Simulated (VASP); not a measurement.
# GaNi (Pm-3m) in VASP: single point with r2SCAN

Aim: the single point of GaNi with r2SCAN.

All numbers are computed with VASP 6.6.1; they aren't measurements. Logs are shortened: lines on timing, memory, paths and dates and some standing lists are left out, and cuts for length are marked.

### Step 1. The structure

It takes space group Pm-3m (No. 221, cubic). Conventional cell: a = 2.891 Å, b = 2.891 Å, c = 2.891 Å, α = 90.00°, β = 90.00°, γ = 90.00°. Around Ni (site symmetry m-3m) lie 8 Ga at 2.50 Å. Ga (site symmetry m-3m) has 8 Ni at 2.50 Å as nearest neighbours.

### Step 2. Single point, r2SCAN

POSCAR

```
GaNi
1.0
    2.8913161600      0.0000000000      0.0000000000
    0.0000000000      2.8913161600      0.0000000000
    0.0000000000      0.0000000000      2.8913161600
Ni Ga
1 1
Direct
    0.5000000000      0.5000000000      0.5000000000
    0.0000000000      0.0000000000      0.0000000000
```

INCAR.step1

```
SYSTEM = GaNi
PREC     = Accurate       ! precision mode
ENCUT    = 520            ! plane-wave cutoff, eV
ISMEAR   = -1             ! smearing method
SIGMA    = 0.1            ! smearing width, eV
LREAL    = .FALSE.        ! projectors in reciprocal space
LASPH    = .TRUE.         ! aspherical terms in the spheres
NELM     = 100            ! most SCF steps
NBANDS   = 18             ! bands
GGA      = PE             ! functional
ALGO     = Normal         ! electronic algorithm
EDIFF    = 1E-4           ! SCF threshold, eV
LWAVE    = .TRUE.         ! write WAVECAR
LCHARG   = .FALSE.        ! write CHGCAR
```

INCAR.step2

```
SYSTEM = GaNi
PREC     = Accurate       ! precision mode
ENCUT    = 520            ! plane-wave cutoff, eV
EDIFF    = 1E-7           ! SCF threshold, eV
ISMEAR   = -1             ! smearing method
SIGMA    = 0.1            ! smearing width, eV
LREAL    = .FALSE.        ! projectors in reciprocal space
LASPH    = .TRUE.         ! aspherical terms in the spheres
NELM     = 100            ! most SCF steps
ALGO     = Normal         ! electronic algorithm
ISIF     = 2              ! what is computed and relaxed
LWAVE    = .FALSE.        ! write WAVECAR
LCHARG   = .FALSE.        ! write CHGCAR
METAGGA  = R2SCAN         ! meta-GGA
LMIXTAU  = .TRUE.       
NBANDS   = 18             ! bands
ISTART   = 1
```

KPOINTS

```
Automatic mesh
0
G
  12 12 12
  0 0 0
```

Potentials or basis: VASP PAW PBE potentials, release 64 (Ni, Ga_d).

Command:

```sh
$ cat potpaw_PBE.64/Ni/POTCAR potpaw_PBE.64/Ga_d/POTCAR > POTCAR
$ cp INCAR.step1 INCAR
$ mpirun -np 1 vasp_std > vasp.out
$ cp INCAR.step2 INCAR
$ mpirun -np 1 vasp_std > vasp.out
```

OUTCAR:

```text
SYSTEM = GaNi
   PREC = Accurate
   ENCUT = 520
   EDIFF = 1E-7
   ISMEAR = -1
   LREAL = .FALSE.
   LASPH = .TRUE.
   NELM = 100
   ISIF = 2
   METAGGA = R2SCAN
   ISTART = 1

 ion  position               nearest neighbor table
   1  0.500  0.500  0.500-   2 2.50   2 2.50   2 2.50   2 2.50   2 2.50   2 2.50   2 2.50   2 2.50

   2  0.000  0.000  0.000-   1 2.50   1 2.50   1 2.50   1 2.50   1 2.50   1 2.50   1 2.50   1 2.50

  LATTYP: Found a simple cubic cell.
 ALAT       =     2.8913161600

  Lattice vectors:

 A1 = (   2.8913161600,   0.0000000000,   0.0000000000)
 A2 = (   0.0000000000,   2.8913161600,   0.0000000000)
 A3 = (   0.0000000000,   0.0000000000,   2.8913161600)

Analysis of symmetry for initial positions (statically):
=====================================================================
 Subroutine PRICEL returns:
 Original cell was already a primitive cell.

 Routine SETGRP: Setting up the symmetry group for a
 simple cubic supercell.

 Subroutine GETGRP returns: Found 48 space group operations
 (whereof 48 operations were pure point group operations)
 out of a pool of 48 trial point group operations.

The static configuration has the point symmetry O_h .

Analysis of symmetry for dynamics (positions and initial velocities):
=====================================================================
 Subroutine PRICEL returns:
 Original cell was already a primitive cell.

 Routine SETGRP: Setting up the symmetry group for a
 simple cubic supercell.

 Subroutine GETGRP returns: Found 48 space group operations
 (whereof 48 operations were pure point group operations)
 out of a pool of 48 trial point group operations.

The dynamic configuration has the point symmetry O_h .

 Subroutine INISYM returns: Found 48 space group operations
 (whereof 48 operations are pure point group operations),
 and found     1 'primitive' translations

----------------------------------------------------------------------------------------

                                     Primitive cell

  volume of cell :      24.1706

  direct lattice vectors                    reciprocal lattice vectors
     2.891316160  0.000000000  0.000000000     0.345863249  0.000000000  0.000000000
     0.000000000  2.891316160  0.000000000     0.000000000  0.345863249  0.000000000
     0.000000000  0.000000000  2.891316160     0.000000000  0.000000000  0.345863249

  length of vectors
     2.891316160  2.891316160  2.891316160     0.345863249  0.345863249  0.345863249

  position of ions in fractional coordinates (direct lattice)
     0.500000000  0.500000000  0.500000000
     0.000000000  0.000000000  0.000000000

  ion indices of the primitive-cell ions
   primitive index   ion index
                 1           1
                 2           2

----------------------------------------------------------------------------------------

 KPOINTS: Automatic mesh

Automatic generation of k-mesh.
 Grid dimensions read from file:
 generate k-points for:   12   12   12

 Generating k-lattice:

  Cartesian coordinates                     Fractional coordinates (reciprocal lattice)
     0.028821937  0.000000000  0.000000000     0.083333333  0.000000000  0.000000000
     0.000000000  0.028821937  0.000000000     0.000000000  0.083333333  0.000000000
     0.000000000  0.000000000  0.028821937     0.000000000  0.000000000  0.083333333

  Length of vectors
     0.028821937  0.028821937  0.028821937

  Shift w.r.t. Gamma in fractional coordinates (k-lattice)
     0.000000000  0.000000000  0.000000000

 Subroutine IBZKPT returns following result:
 ===========================================

 Found     84 irreducible k-points:

 Following reciprocal coordinates:
            Coordinates               Weight
  0.000000  0.000000  0.000000      1.000000
  0.083333  0.000000  0.000000      6.000000
  0.166667  0.000000  0.000000      6.000000
  0.250000  0.000000  0.000000      6.000000
  0.333333  0.000000  0.000000      6.000000
  0.416667  0.000000  0.000000      6.000000
[... 16 lines left out ...]
  0.333333  0.333333  0.000000     12.000000
  0.416667  0.333333  0.000000     24.000000
 [... further k-points ...]
   k-points           NKPTS =     84   k-points in BZ     NKDIM =     84   number of bands    NBANDS=     18
   number of dos      NEDOS =    301   number of ions     NIONS =      2
   total plane-waves  NPLWV =  13824
   dimension x,y,z NGX =    24 NGY =   24 NGZ =   24
   dimension x,y,z NGXF=    48 NGYF=   48 NGZF=   48
   ions per type =               1   1
   NGX,Y,Z   is equivalent  to a cutoff of  13.80, 13.80, 13.80 a.u.
   NGXF,Y,Z  is equivalent  to a cutoff of  27.60, 27.60, 27.60 a.u.
 SYSTEM =  GaNi
   PREC   = accura    normal or accurate (medium, high low for compatibility)
   ISTART =      1    job   : 0-new  1-cont  2-samecut
   ICHARG =      0    charge: 1-file 2-atom 10-const
   ISPIN  =      1    spin polarized calculation?
   LNONCOLLINEAR =      F non collinear calculations
   LSORBIT =      F    spin-orbit coupling
   LASPH  =      T    aspherical Exc in radial PAW
   ENCUT  =  520.0 eV  38.22 Ry    6.18 a.u.   5.38  5.38  5.38*2*pi/ulx,y,z
   NELM   =    100;   NELMIN=  2; NELMDL=  0     # of ELM steps
   EDIFF  = 0.1E-06   stopping-criterion for ELM
   LREAL  =      F    real-space projection
   EDIFFG = 0.1E-05   stopping-criterion for IOM
   NSW    =      0    number of steps for IOM
   IBRION =     -1    ionic relax: 0-MD 1-quasi-New 2-CG
   NFREE  =      0    steps in history (QN), initial steepest desc. (CG)
   ISIF   =      2    stress and relaxation
   ISYM   =      2    0-nonsym 1-usesym 2-fastsym
   POTIM  = 0.5000    time-step for ionic-motion
   TEBEG  =    0.0;   TEEND  =   0.0 temperature during run
   PSTRESS=    0.0 pullay stress
   NELECT =      23.0000    total number of electrons
   NUPDOWN=      -1.0000    fix difference up-down
   EMIN   =  10.00;   EMAX   =-10.00  energy-range for DOS
   EFERMI =   0.00;   METHOD = LEGACY
   ISMEAR =    -1;   SIGMA  =   0.10  broadening in eV -4-tet -1-fermi 0-gaus
   EFERMI_NEDOS =   21; number of points for ismear=-14 and -15
   IALGO  =     38    algorithm
   IMIX   =      4    mixing-type and parameters
     AMIX     =   0.40;   BMIX     =  1.00
     AMIX_MAG =   1.60;   BMIX_MAG =  1.00
  volume/ion in A,a.u.               =      12.09        81.56
  Fermi-wavevector in a.u.,A,eV,Ry     =   1.610232  3.042898 35.277838  2.592848
  Thomas-Fermi vector in A             =   2.705815
   LORBIT       =      0    0 simple, 1 ext, 2 COOP (PROOUT), +10 PAW based schemes
   METAGGA = R2SCAN    functional components
   LHFCALC =     F    Hartree Fock is set to
   AEXX    =    0.0000 exact exchange contribution
   IVDW    =     0    specifies the selected vdW correction
   LEPSILON=     F    determine dielectric tensor
   LRPA    =     F    only Hartree local field effects (RPA)
 non-spin polarized calculation
  energy-cutoff  :      520.00
  volume of cell :       24.17
 maximum number of plane-waves:       672
 NGX is ok and might be reduce to    24
   NGX = 11   NGY = 11   NGZ = 11

 number of electron      23.0000029 magnetization

 Free energy of the ion-electron system (eV)
  ---------------------------------------------------
  ext. energy  EPLUGINS =         0.00000000
  ---------------------------------------------------
  free energy    TOTEN  =       -24.15224781 eV

  energy without entropy =      -24.12397903  energy(sigma->0) =      -24.13811342

 E-fermi :   9.2426     XC(G=0): -14.3939

 val. band max:        9.2406560313   @ k =   0.4167   0.2500   0.2500
 cond. band min:       9.2523854152   @ k =   0.3333   0.3333   0.0833
 fundamental gap:      0.0117293839
 Fermi energy:         9.2426321607

 k-point     1 :       0.0000    0.0000    0.0000
  band No.  band energies     occupation
      1      -6.5616      2.00000
      2      -6.5616      2.00000
      3      -6.2127      2.00000
      4      -6.2127      2.00000
      5      -6.2127      2.00000
      6      -3.4635      2.00000
[... 10 lines left out ...]
     17      21.7506      0.00000
     18      33.0574      0.00000

 k-point     2 :       0.0833    0.0000    0.0000
  band No.  band energies     occupation
      1      -6.5581      2.00000
      2      -6.5436      2.00000
      3      -6.2196      2.00000
      4      -6.2196      2.00000
      5      -6.2113      2.00000
      6      -3.3280      2.00000
[... 10 lines left out ...]
     17      22.5342      0.00000
     18      31.7875      0.00000

 k-point     3 :       0.1667    0.0000    0.0000
  band No.  band energies     occupation
      1      -6.5484      2.00000
      2      -6.4956      2.00000
      3      -6.2383      2.00000
      4      -6.2383      2.00000
      5      -6.2074      2.00000
      6      -2.9206      2.00000
[... 10 lines left out ...]
     17      25.1389      0.00000
     18      29.7765      0.00000

 k-point     4 :       0.2500    0.0000    0.0000
  band No.  band energies     occupation
      1      -6.5351      2.00000
      2      -6.4329      2.00000
      3      -6.2638      2.00000
      4      -6.2638      2.00000
      5      -6.2021      2.00000
      6      -2.2422      2.00000
[... 10 lines left out ...]
     17      27.3711      0.00000
     18      27.3711      0.00000

 k-point     5 :       0.3333    0.0000    0.0000
  band No.  band energies     occupation
      1      -6.5218      2.00000
      2      -6.3727      2.00000
      3      -6.2891      2.00000
      4      -6.2891      2.00000
      5      -6.1967      2.00000
      6      -1.3027      2.00000
[... 10 lines left out ...]
     17      25.1213      0.00000
     18      25.1213      0.00000

 k-point     6 :       0.4167    0.0000    0.0000
  band No.  band energies     occupation
      1      -6.5121      2.00000
      2      -6.3301      2.00000
      3      -6.3076      2.00000
      4      -6.3076      2.00000
      5      -6.1928      2.00000
      6      -0.1382      2.00000
[... 10 lines left out ...]
     17      23.1163      0.00000
     18      23.1163      0.00000

 k-point     7 :       0.5000    0.0000    0.0000
  band No.  band energies     occupation
      1      -6.5085      2.00000
      2      -6.3148      2.00000
      3      -6.3143      2.00000
      4      -6.3143      2.00000
      5      -6.1914      2.00000
      6       0.8582      2.00000
[... 10 lines left out ...]
     17      21.9146      0.00000
     18      23.3286      0.00000

 k-point     8 :       0.0833    0.0833    0.0000
  band No.  band energies     occupation
      1      -6.5476      2.00000
      2      -6.5323      2.00000
      3      -6.2274      2.00000
      4      -6.2200      2.00000
      5      -6.2167      2.00000
      6      -3.1927      2.00000
[... 10 lines left out ...]
     17      22.9779      0.00000
     18      29.7723      0.00000
[... 229 lines left out ...]
     17      27.4957      0.00000
     18      27.7300      0.00000

 k-point    20 :       0.3333    0.2500    0.0000
  band No.  band energies     occupation
      1      -6.4583      2.00000
      2      -6.3953      2.00000
      3      -6.2912      2.00000
      4      -6.2661      2.00000
      5      -6.2587      2.00000
      6      -0.1859      2.00000
[... 10 lines left out ...]
     17      25.9528      0.00000
     18      26.6366      0.00000

 k-point    21 :       0.4167    0.2500    0.0000
  band No.  band energies     occupation
      1      -6.4487      2.00000
      2      -6.4251      2.00000
      3      -6.3116      2.00000
      4      -6.2586      2.00000
      5      -6.2193      2.00000
      6       0.8664      2.00000
[... 10 lines left out ...]
     17      24.3075      0.00000
     18      25.5076      0.00000

 k-point    22 :       0.5000    0.2500    0.0000
  band No.  band energies     occupation
      1      -6.4447      2.00000
      2      -6.4366      2.00000
      3      -6.3192      2.00000
      4      -6.2584      2.00000
      5      -6.2022      2.00000
      6       1.6224      2.00000
[... 10 lines left out ...]
     17      23.4614      0.00000
     18      24.9245      0.00000

 k-point    23 :       0.3333    0.3333    0.0000
  band No.  band energies     occupation
      1      -6.4500      2.00000
      2      -6.4368      2.00000
      3      -6.2957      2.00000
      4      -6.2860      2.00000
      5      -6.2004      2.00000
      6       0.6376      2.00000
[... 10 lines left out ...]
     17      25.9397      0.00000
     18      26.1944      0.00000

 k-point    24 :       0.4167    0.3333    0.0000
  band No.  band energies     occupation
      1      -6.4816      2.00000
      2      -6.4310      2.00000
      3      -6.3137      2.00000
      4      -6.2909      2.00000
      5      -6.1510      2.00000
      6       1.5786      2.00000
[... 10 lines left out ...]
     17      25.1113      0.00000
     18      25.4532      0.00000

 [... further k-points ...]
[... 5 lines left out ...]
  --------------------------------------------------------------------------------------
  -------------------------------------------------------------------------------------
  Total       -0.3060197     -0.3060197     -0.3060197      0.0000000      0.0000000     -0.0000000
  in kB      -20.2849175    -20.2849175    -20.2849175      0.0000000      0.0000000     -0.0000000
  external PRESSURE =     -20.2849175 kB  Pullay stress =       0.0000000 kB

 VOLUME and BASIS-vectors are now :
 -----------------------------------------------------------------------------
  energy-cutoff  :      520.00
  volume of cell :       24.17
      direct lattice vectors                 reciprocal lattice vectors
     2.891316160  0.000000000  0.000000000     0.345863249  0.000000000  0.000000000
     0.000000000  2.891316160  0.000000000     0.000000000  0.345863249  0.000000000
     0.000000000  0.000000000  2.891316160     0.000000000  0.000000000  0.345863249

 POSITION                                       TOTAL-FORCE (eV/Angst)
 -----------------------------------------------------------------------------------
      1.44566      1.44566      1.44566         0.000000      0.000000      0.000000
      0.00000      0.00000      0.00000         0.000000      0.000000      0.000000
 -----------------------------------------------------------------------------------
    total drift:                                0.000000      0.000000     -0.000000

  FREE ENERGIE OF THE ION-ELECTRON SYSTEM (eV)
  ---------------------------------------------------
  free  energy   TOTEN  =       -24.1522478084 eV

  energy  without entropy=      -24.1239790293  energy(sigma->0) =      -24.13811342
```

Wall time 83 s (1 thread of Intel Xeon 6975P-C (Granite Rapids), shared host); peak memory 0.17 GiB.

What came out:

```
Free energy            : -24.1522 eV
Pressure               : -2.0 GPa
Band gap on the k mesh : none (metal or under the smearing width)
```

Caveat: the PAW data sets were made with another functional, which shifts forces and pressure a little.
